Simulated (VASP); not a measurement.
# GdAg (Pm-3m) in VASP: single point with r2SCAN+U

Aim: the single point of GdAg with r2SCAN+U.

Program: VASP 6.6.1. These are calculated values, not measurements. Logs are shortened: lines on timing, memory, paths and dates and some standing lists are left out, and cuts for length are marked.

## 1. The cell of the first run

Symmetry: Pm-3m, No. 221, cubic system. Conventional cell: a = 3.671 Å, b = 3.671 Å, c = 3.671 Å, α = 90.00°, β = 90.00°, γ = 90.00°. Ag (site symmetry m-3m) has 8 Gd at 3.18 Å and 6 Ag at 3.67 Å within 4.2 Å. Gd (site symmetry m-3m) has 8 Ag at 3.18 Å and 6 Gd at 3.67 Å within 4.2 Å.

## 2. Single point, r2SCAN+U, collinear spin, ferromagnetic start

File POSCAR:

```
GdAg
1.0
    3.6706082300      0.0000000000      0.0000000000
    0.0000000000      7.3412164500      0.0000000000
    0.0000000000      0.0000000000      3.6706082300
Ag Gd
2 2
Direct
    0.0000000000      0.0000000000      0.0000000000
    0.0000000000      0.5000000000      0.0000000000
    0.5000000000      0.2500000000      0.5000000000
    0.5000000000      0.7500000000      0.5000000000
```

File INCAR.step1:

```
ALGO = Normal
EDIFF = 1E-4
ENCUT = 520
GGA = PE
ISMEAR = -5
ISPIN = 2
LASPH = T
LCHARG = F
LDAU = T
LDAUJ = 0 0
LDAUL = -1 3
LDAUTYPE = 2
LDAUU = 0 2.64
LMAXMIX = 6
LREAL = F
LWAVE = T
MAGMOM = 0.07 0.07 8.05 8.05
NELM = 150
PREC = Accurate
SIGMA = 0.1
```

File INCAR.step2:

```
ALGO = Normal
EDIFF = 1E-6
ENCUT = 520
ISIF = 2
ISMEAR = -1
ISPIN = 2
ISTART = 1
LASPH = T
LCHARG = F
LDAU = T
LDAUJ = 0 0
LDAUL = -1 3
LDAUPRINT = 1
LDAUTYPE = 2
LDAUU = 0 2.64
LMAXMIX = 6
LMIXTAU = T
LORBIT = 10
LREAL = F
LWAVE = F
MAGMOM = 0.07 0.07 8.05 8.05
METAGGA = R2SCAN
NELM = 150
PREC = Accurate
SIGMA = 0.1
```

File KPOINTS:

```
k-points
0
Gamma
  6 3 6
```

Potentials or basis: VASP PAW PBE potentials, release 64 (Ag, Gd).

Launch:

```sh
$ cat potpaw_PBE.64/Ag/POTCAR potpaw_PBE.64/Gd/POTCAR > POTCAR
$ cp INCAR.step1 INCAR
$ mpirun -np 1 vasp_std > vasp.out
$ cp INCAR.step2 INCAR
$ mpirun -np 1 vasp_std > vasp.out
```

OUTCAR:

```text
EDIFF = 1E-6
   ENCUT = 520
   ISIF = 2
   ISMEAR = -1
   ISPIN = 2
   ISTART = 1
   LASPH = T
   LORBIT = 10
   LREAL = F
   METAGGA = R2SCAN
   NELM = 150
   PREC = Accurate

 ion  position               nearest neighbor table
   1  0.000  0.000  0.000-   3 3.18   4 3.18   3 3.18   4 3.18   3 3.18   4 3.18   3 3.18   4 3.18

   2  0.000  0.500  0.000-   3 3.18   4 3.18   3 3.18   4 3.18   3 3.18   4 3.18   3 3.18   4 3.18

   3  0.500  0.250  0.500-   1 3.18   2 3.18   1 3.18   2 3.18   1 3.18   2 3.18   1 3.18   2 3.18

   4  0.500  0.750  0.500-   1 3.18   2 3.18   1 3.18   2 3.18   1 3.18   2 3.18   1 3.18   2 3.18

  LATTYP: Found a simple tetragonal cell.
 ALAT       =     3.6706082300
 C/A-ratio  =     1.9999999973

  Lattice vectors:

 A1 = (  -3.6706082300,   0.0000000000,   0.0000000000)
 A2 = (   0.0000000000,   0.0000000000,   3.6706082300)
 A3 = (   0.0000000000,   7.3412164500,   0.0000000000)

Analysis of symmetry for initial positions (statically):
=====================================================================
 Subroutine PRICEL returns following result:

  LATTYP: Found a simple cubic cell.
 ALAT       =     3.6706082300
[... 12 lines left out ...]
 Subroutine GETGRP returns: Found 16 space group operations
 (whereof 16 operations were pure point group operations)
 out of a pool of 16 trial point group operations.

The static configuration has the point symmetry D_4h.

Analysis of symmetry for dynamics (positions and initial velocities):
=====================================================================
 Subroutine PRICEL returns following result:

  LATTYP: Found a simple cubic cell.
 ALAT       =     3.6706082300
[... 12 lines left out ...]
 Subroutine GETGRP returns: Found 16 space group operations
 (whereof 16 operations were pure point group operations)
 out of a pool of 16 trial point group operations.

The dynamic configuration has the point symmetry D_4h.

Analysis of structural, dynamic, and magnetic symmetry:
=====================================================================
 Subroutine PRICEL returns following result:

  LATTYP: Found a simple cubic cell.
 ALAT       =     3.6706082300
[... 12 lines left out ...]
 Subroutine GETGRP returns: Found 16 space group operations
 (whereof 16 operations were pure point group operations)
 out of a pool of 16 trial point group operations.

The overall configuration has the point symmetry D_4h.

 Subroutine INISYM returns: Found 16 space group operations
 (whereof 16 operations are pure point group operations),
 and found     2 'primitive' translations

----------------------------------------------------------------------------------------

                                     Primitive cell

  volume of cell :      49.4554

  direct lattice vectors                    reciprocal lattice vectors
     3.670608230  0.000000000  0.000000000     0.272434413  0.000000000  0.000000000
     0.000000000  3.670608225  0.000000000     0.000000000  0.272434414  0.000000000
     0.000000000  0.000000000  3.670608230     0.000000000  0.000000000  0.272434413

  length of vectors
     3.670608230  3.670608225  3.670608230     0.272434413  0.272434414  0.272434413

[... 175 lines left out ...]
 -0.0000  0.0026 -0.0000 -0.0000  0.0000 -0.0000  0.0000
 -0.0006 -0.0000  0.0025 -0.0000 -0.0000  0.0000  0.0000
  0.0000 -0.0000 -0.0000  0.0018 -0.0000 -0.0000 -0.0000
  0.0000  0.0000 -0.0000 -0.0000  0.0025  0.0000  0.0006
 -0.0000 -0.0000  0.0000 -0.0000  0.0000  0.0030  0.0000
 -0.0000  0.0000  0.0000 -0.0000  0.0006  0.0000  0.0022

 occupancies and eigenvectors

  o =  0.0018  v =  0.0000  0.0000  0.0000  0.0000  0.0000  0.0000  0.0000  0.0000  0.0000  0.0000 -0.0002  0.6124 -0.0000 -0.7906      0.0000  0.0000  0.0000  0.0000  0.0000  0.0000  0.0000  0.0000  0.0000  0.0000  0.0000  0.0000  0.0000  0.0000
  o =  0.0018  v =  0.0000  0.0000  0.0000  0.0000  0.0000  0.0000  0.0000  0.0000  0.0000  0.0000 -1.0000 -0.0001 -0.0000  0.0002      0.0000  0.0000  0.0000  0.0000  0.0000  0.0000  0.0000  0.0000  0.0000  0.0000  0.0000  0.0000  0.0000  0.0000
  o =  0.0018  v =  0.0000  0.0000  0.0000  0.0000  0.0000  0.0000  0.0000 -0.7906  0.0000 -0.6124  0.0000  0.0000 -0.0000 -0.0000      0.0000  0.0000  0.0000  0.0000  0.0000  0.0000  0.0000  0.0000  0.0000  0.0000  0.0000  0.0000  0.0000  0.0000
  o =  0.0026  v =  0.0000  0.0000  0.0000  0.0000  0.0000  0.0000  0.0000  0.0000  1.0000 -0.0000  0.0000  0.0000  0.0000  0.0000      0.0000  0.0000  0.0000  0.0000  0.0000  0.0000  0.0000  0.0000  0.0000  0.0000  0.0000  0.0000  0.0000  0.0000
  o =  0.0030  v =  0.0000  0.0000  0.0000  0.0000  0.0000  0.0000  0.0000  0.0000  0.0000 -0.0000 -0.0000 -0.7906  0.0002 -0.6124      0.0000  0.0000  0.0000  0.0000  0.0000  0.0000  0.0000  0.0000  0.0000  0.0000  0.0000  0.0000  0.0000  0.0000
  o =  0.0030  v =  0.0000  0.0000  0.0000  0.0000  0.0000  0.0000  0.0000  0.0000 -0.0000 -0.0000 -0.0000  0.0002  1.0000  0.0001      0.0000  0.0000  0.0000  0.0000  0.0000  0.0000  0.0000  0.0000  0.0000  0.0000  0.0000  0.0000  0.0000  0.0000
  o =  0.0030  v =  0.0000  0.0000  0.0000  0.0000  0.0000  0.0000  0.0000  0.6124  0.0000 -0.7906  0.0000  0.0000 -0.0000 -0.0000      0.0000  0.0000  0.0000  0.0000  0.0000  0.0000  0.0000  0.0000  0.0000  0.0000  0.0000  0.0000  0.0000  0.0000
  o =  0.9896  v =  0.0000  0.0000 -0.0000  0.0230  0.6122 -0.0000 -0.7904  0.0000  0.0000  0.0000  0.0000  0.0000  0.0000  0.0000      0.0000  0.0000  0.0000  0.0000  0.0000  0.0000  0.0000  0.0000  0.0000  0.0000  0.0000  0.0000  0.0000  0.0000
  o =  0.9896  v =  0.0000  0.0000 -0.0000  0.9997 -0.0141 -0.0000  0.0182  0.0000  0.0000  0.0000  0.0000  0.0000  0.0000  0.0000      0.0000  0.0000  0.0000  0.0000  0.0000  0.0000  0.0000  0.0000  0.0000  0.0000  0.0000  0.0000  0.0000  0.0000
  o =  0.9896  v = -0.7906  0.0000 -0.6124 -0.0000  0.0000  0.0000  0.0000  0.0000  0.0000  0.0000  0.0000  0.0000  0.0000  0.0000      0.0000  0.0000  0.0000  0.0000  0.0000  0.0000  0.0000  0.0000  0.0000  0.0000  0.0000  0.0000  0.0000  0.0000
  o =  0.9899  v =  0.0000 -1.0000 -0.0000  0.0000  0.0000  0.0000 -0.0000  0.0000  0.0000  0.0000  0.0000  0.0000  0.0000  0.0000      0.0000  0.0000  0.0000  0.0000  0.0000  0.0000  0.0000  0.0000  0.0000  0.0000  0.0000  0.0000  0.0000  0.0000
  o =  0.9906  v =  0.0000 -0.0000 -0.0000 -0.0000  0.0051 -1.0000  0.0039  0.0000  0.0000  0.0000  0.0000  0.0000  0.0000  0.0000      0.0000  0.0000  0.0000  0.0000  0.0000  0.0000  0.0000  0.0000  0.0000  0.0000  0.0000  0.0000  0.0000  0.0000
  o =  0.9906  v =  0.0000  0.0000  0.0000  0.0000  0.7906  0.0064  0.6124  0.0000  0.0000  0.0000  0.0000  0.0000  0.0000  0.0000      0.0000  0.0000  0.0000  0.0000  0.0000  0.0000  0.0000  0.0000  0.0000  0.0000  0.0000  0.0000  0.0000  0.0000
  o =  0.9906  v = -0.6124 -0.0000  0.7906  0.0000 -0.0000 -0.0000 -0.0000  0.0000  0.0000  0.0000  0.0000  0.0000  0.0000  0.0000      0.0000  0.0000  0.0000  0.0000  0.0000  0.0000  0.0000  0.0000  0.0000  0.0000  0.0000  0.0000  0.0000  0.0000

 number of electron      58.0000041 magnetization      15.2223561

 Free energy of the ion-electron system (eV)
  ---------------------------------------------------
  ext. energy  EPLUGINS =         0.00000000
  ---------------------------------------------------
  free energy    TOTEN  =      -125.65547640 eV

  energy without entropy =     -125.50848957  energy(sigma->0) =     -125.58198299

 E-fermi :   5.1564     XC(G=0): -11.5809

 val. band max:        5.1400924301   @ k =   0.3333   0.3333   0.3333
 cond. band min:       5.1613514457   @ k =   0.1667   0.0000   0.0000
 fundamental gap:      0.0212590157
 Fermi energy:         5.1563506438

 spin component 1

 k-point     1 :       0.0000    0.0000    0.0000
  band No.  band energies     occupation
      1     -42.4215      1.00000
      2     -42.4045      1.00000
      3     -19.2645      1.00000
      4     -18.9377      1.00000
      5     -18.9377      1.00000
      6     -18.9377      1.00000
[... 869 lines left out ...]
     40       8.1689      0.00000
     41       8.5089      0.00000
 Fermi energy:         5.1563506438

 spin component 2

 k-point     1 :       0.0000    0.0000    0.0000
  band No.  band energies     occupation
      1     -38.5523      1.00000
      2     -38.5299      1.00000
      3     -16.6148      1.00000
      4     -16.2033      1.00000
      5     -16.2033      1.00000
      6     -16.2033      1.00000
[... 869 lines left out ...]
     40       9.5059      0.00000
     41       9.7471      0.00000
 [bands above 41 left out]

------------------------ aborting loop because EDIFF is reached ----------------------------------------

  FORCE on cell =-STRESS in cart. coord.  units (eV):
  Direction    XX          YY          ZZ          XY          YZ          ZX
  --------------------------------------------------------------------------------------
  -------------------------------------------------------------------------------------
  Total       -0.3229338     -0.3234876     -0.3229338      0.0000000     -0.0000000      0.0000000
  in kB       -5.2309431     -5.2399128     -5.2309431      0.0000000     -0.0000000      0.0000000
  external PRESSURE =      -5.2339330 kB  Pullay stress =       0.0000000 kB

 VOLUME and BASIS-vectors are now :
 -----------------------------------------------------------------------------
  energy-cutoff  :      520.00
  volume of cell :       98.91
      direct lattice vectors                 reciprocal lattice vectors
     3.670608230  0.000000000  0.000000000     0.272434413  0.000000000  0.000000000
     0.000000000  7.341216450  0.000000000     0.000000000  0.136217207  0.000000000
     0.000000000  0.000000000  3.670608230     0.000000000  0.000000000  0.272434413

 POSITION                                       TOTAL-FORCE (eV/Angst)
 -----------------------------------------------------------------------------------
      0.00000      0.00000      0.00000        -0.000000      0.000000      0.000000
      0.00000      3.67061      0.00000        -0.000000      0.000000      0.000000
      1.83530      1.83530      1.83530         0.000000     -0.000000     -0.000000
      1.83530      5.50591      1.83530        -0.000000     -0.000000      0.000000
 -----------------------------------------------------------------------------------
    total drift:                                0.000000      0.000000      0.000000

  FREE ENERGIE OF THE ION-ELECTRON SYSTEM (eV)
  ---------------------------------------------------
  free  energy   TOTEN  =      -125.6554763996 eV

  energy  without entropy=     -125.5084895741  energy(sigma->0) =     -125.58198299

 total charge

# of ion       s       p       d       f       tot
--------------------------------------------------
    1        0.591   0.307   9.057   0.000   9.955
    2        0.591   0.307   9.057   0.000   9.955
    3        2.059   5.627   0.527   6.942  15.155
    4        2.059   5.627   0.527   6.942  15.155
--------------------------------------------------
tot          5.302  11.867  19.167  13.884  50.220

 magnetization (x)

# of ion       s       p       d       f       tot
--------------------------------------------------
    1       -0.021   0.042   0.004   0.000   0.025
    2       -0.021   0.042   0.004   0.000   0.025
    3        0.002  -0.123   0.191   6.909   6.979
    4        0.002  -0.123   0.191   6.909   6.979
--------------------------------------------------
tot         -0.037  -0.161   0.390  13.818  14.009
```

Run time: 10 min. Hardware: 1 thread of Intel Xeon Platinum 8488C (Sapphire Rapids), shared host; peak memory 0.35 GiB.

What came out:

```
Free energy                                           : -125.6555 eV
Pressure                                              : -0.5 GPa
Net moment                                            : 15.22 μB per cell
Site moments                                          : Ag +0.03; Gd +6.98 μB
Valence electrons inside the program's atomic spheres : Ag 9.96; Gd 15.15
```

Eigenvalues of the final occupation matrices:
```
    site  spin  trace                         eigenvalues
site 3 f     1   6.93  0.99 0.99 0.99 0.99 0.99 0.99 0.99
site 3 f     2   0.02  0.00 0.00 0.00 0.00 0.00 0.00 0.00
site 4 f     1   6.93  0.99 0.99 0.99 0.99 0.99 0.99 0.99
site 4 f     2   0.02  0.00 0.00 0.00 0.00 0.00 0.00 0.00
```

Caveat: the PAW data sets were made with another functional, which shifts forces and pressure a little; spin-orbit coupling is left out, which moves the levels of the heavy elements. The state reached can hang on the start; a lower one may exist.
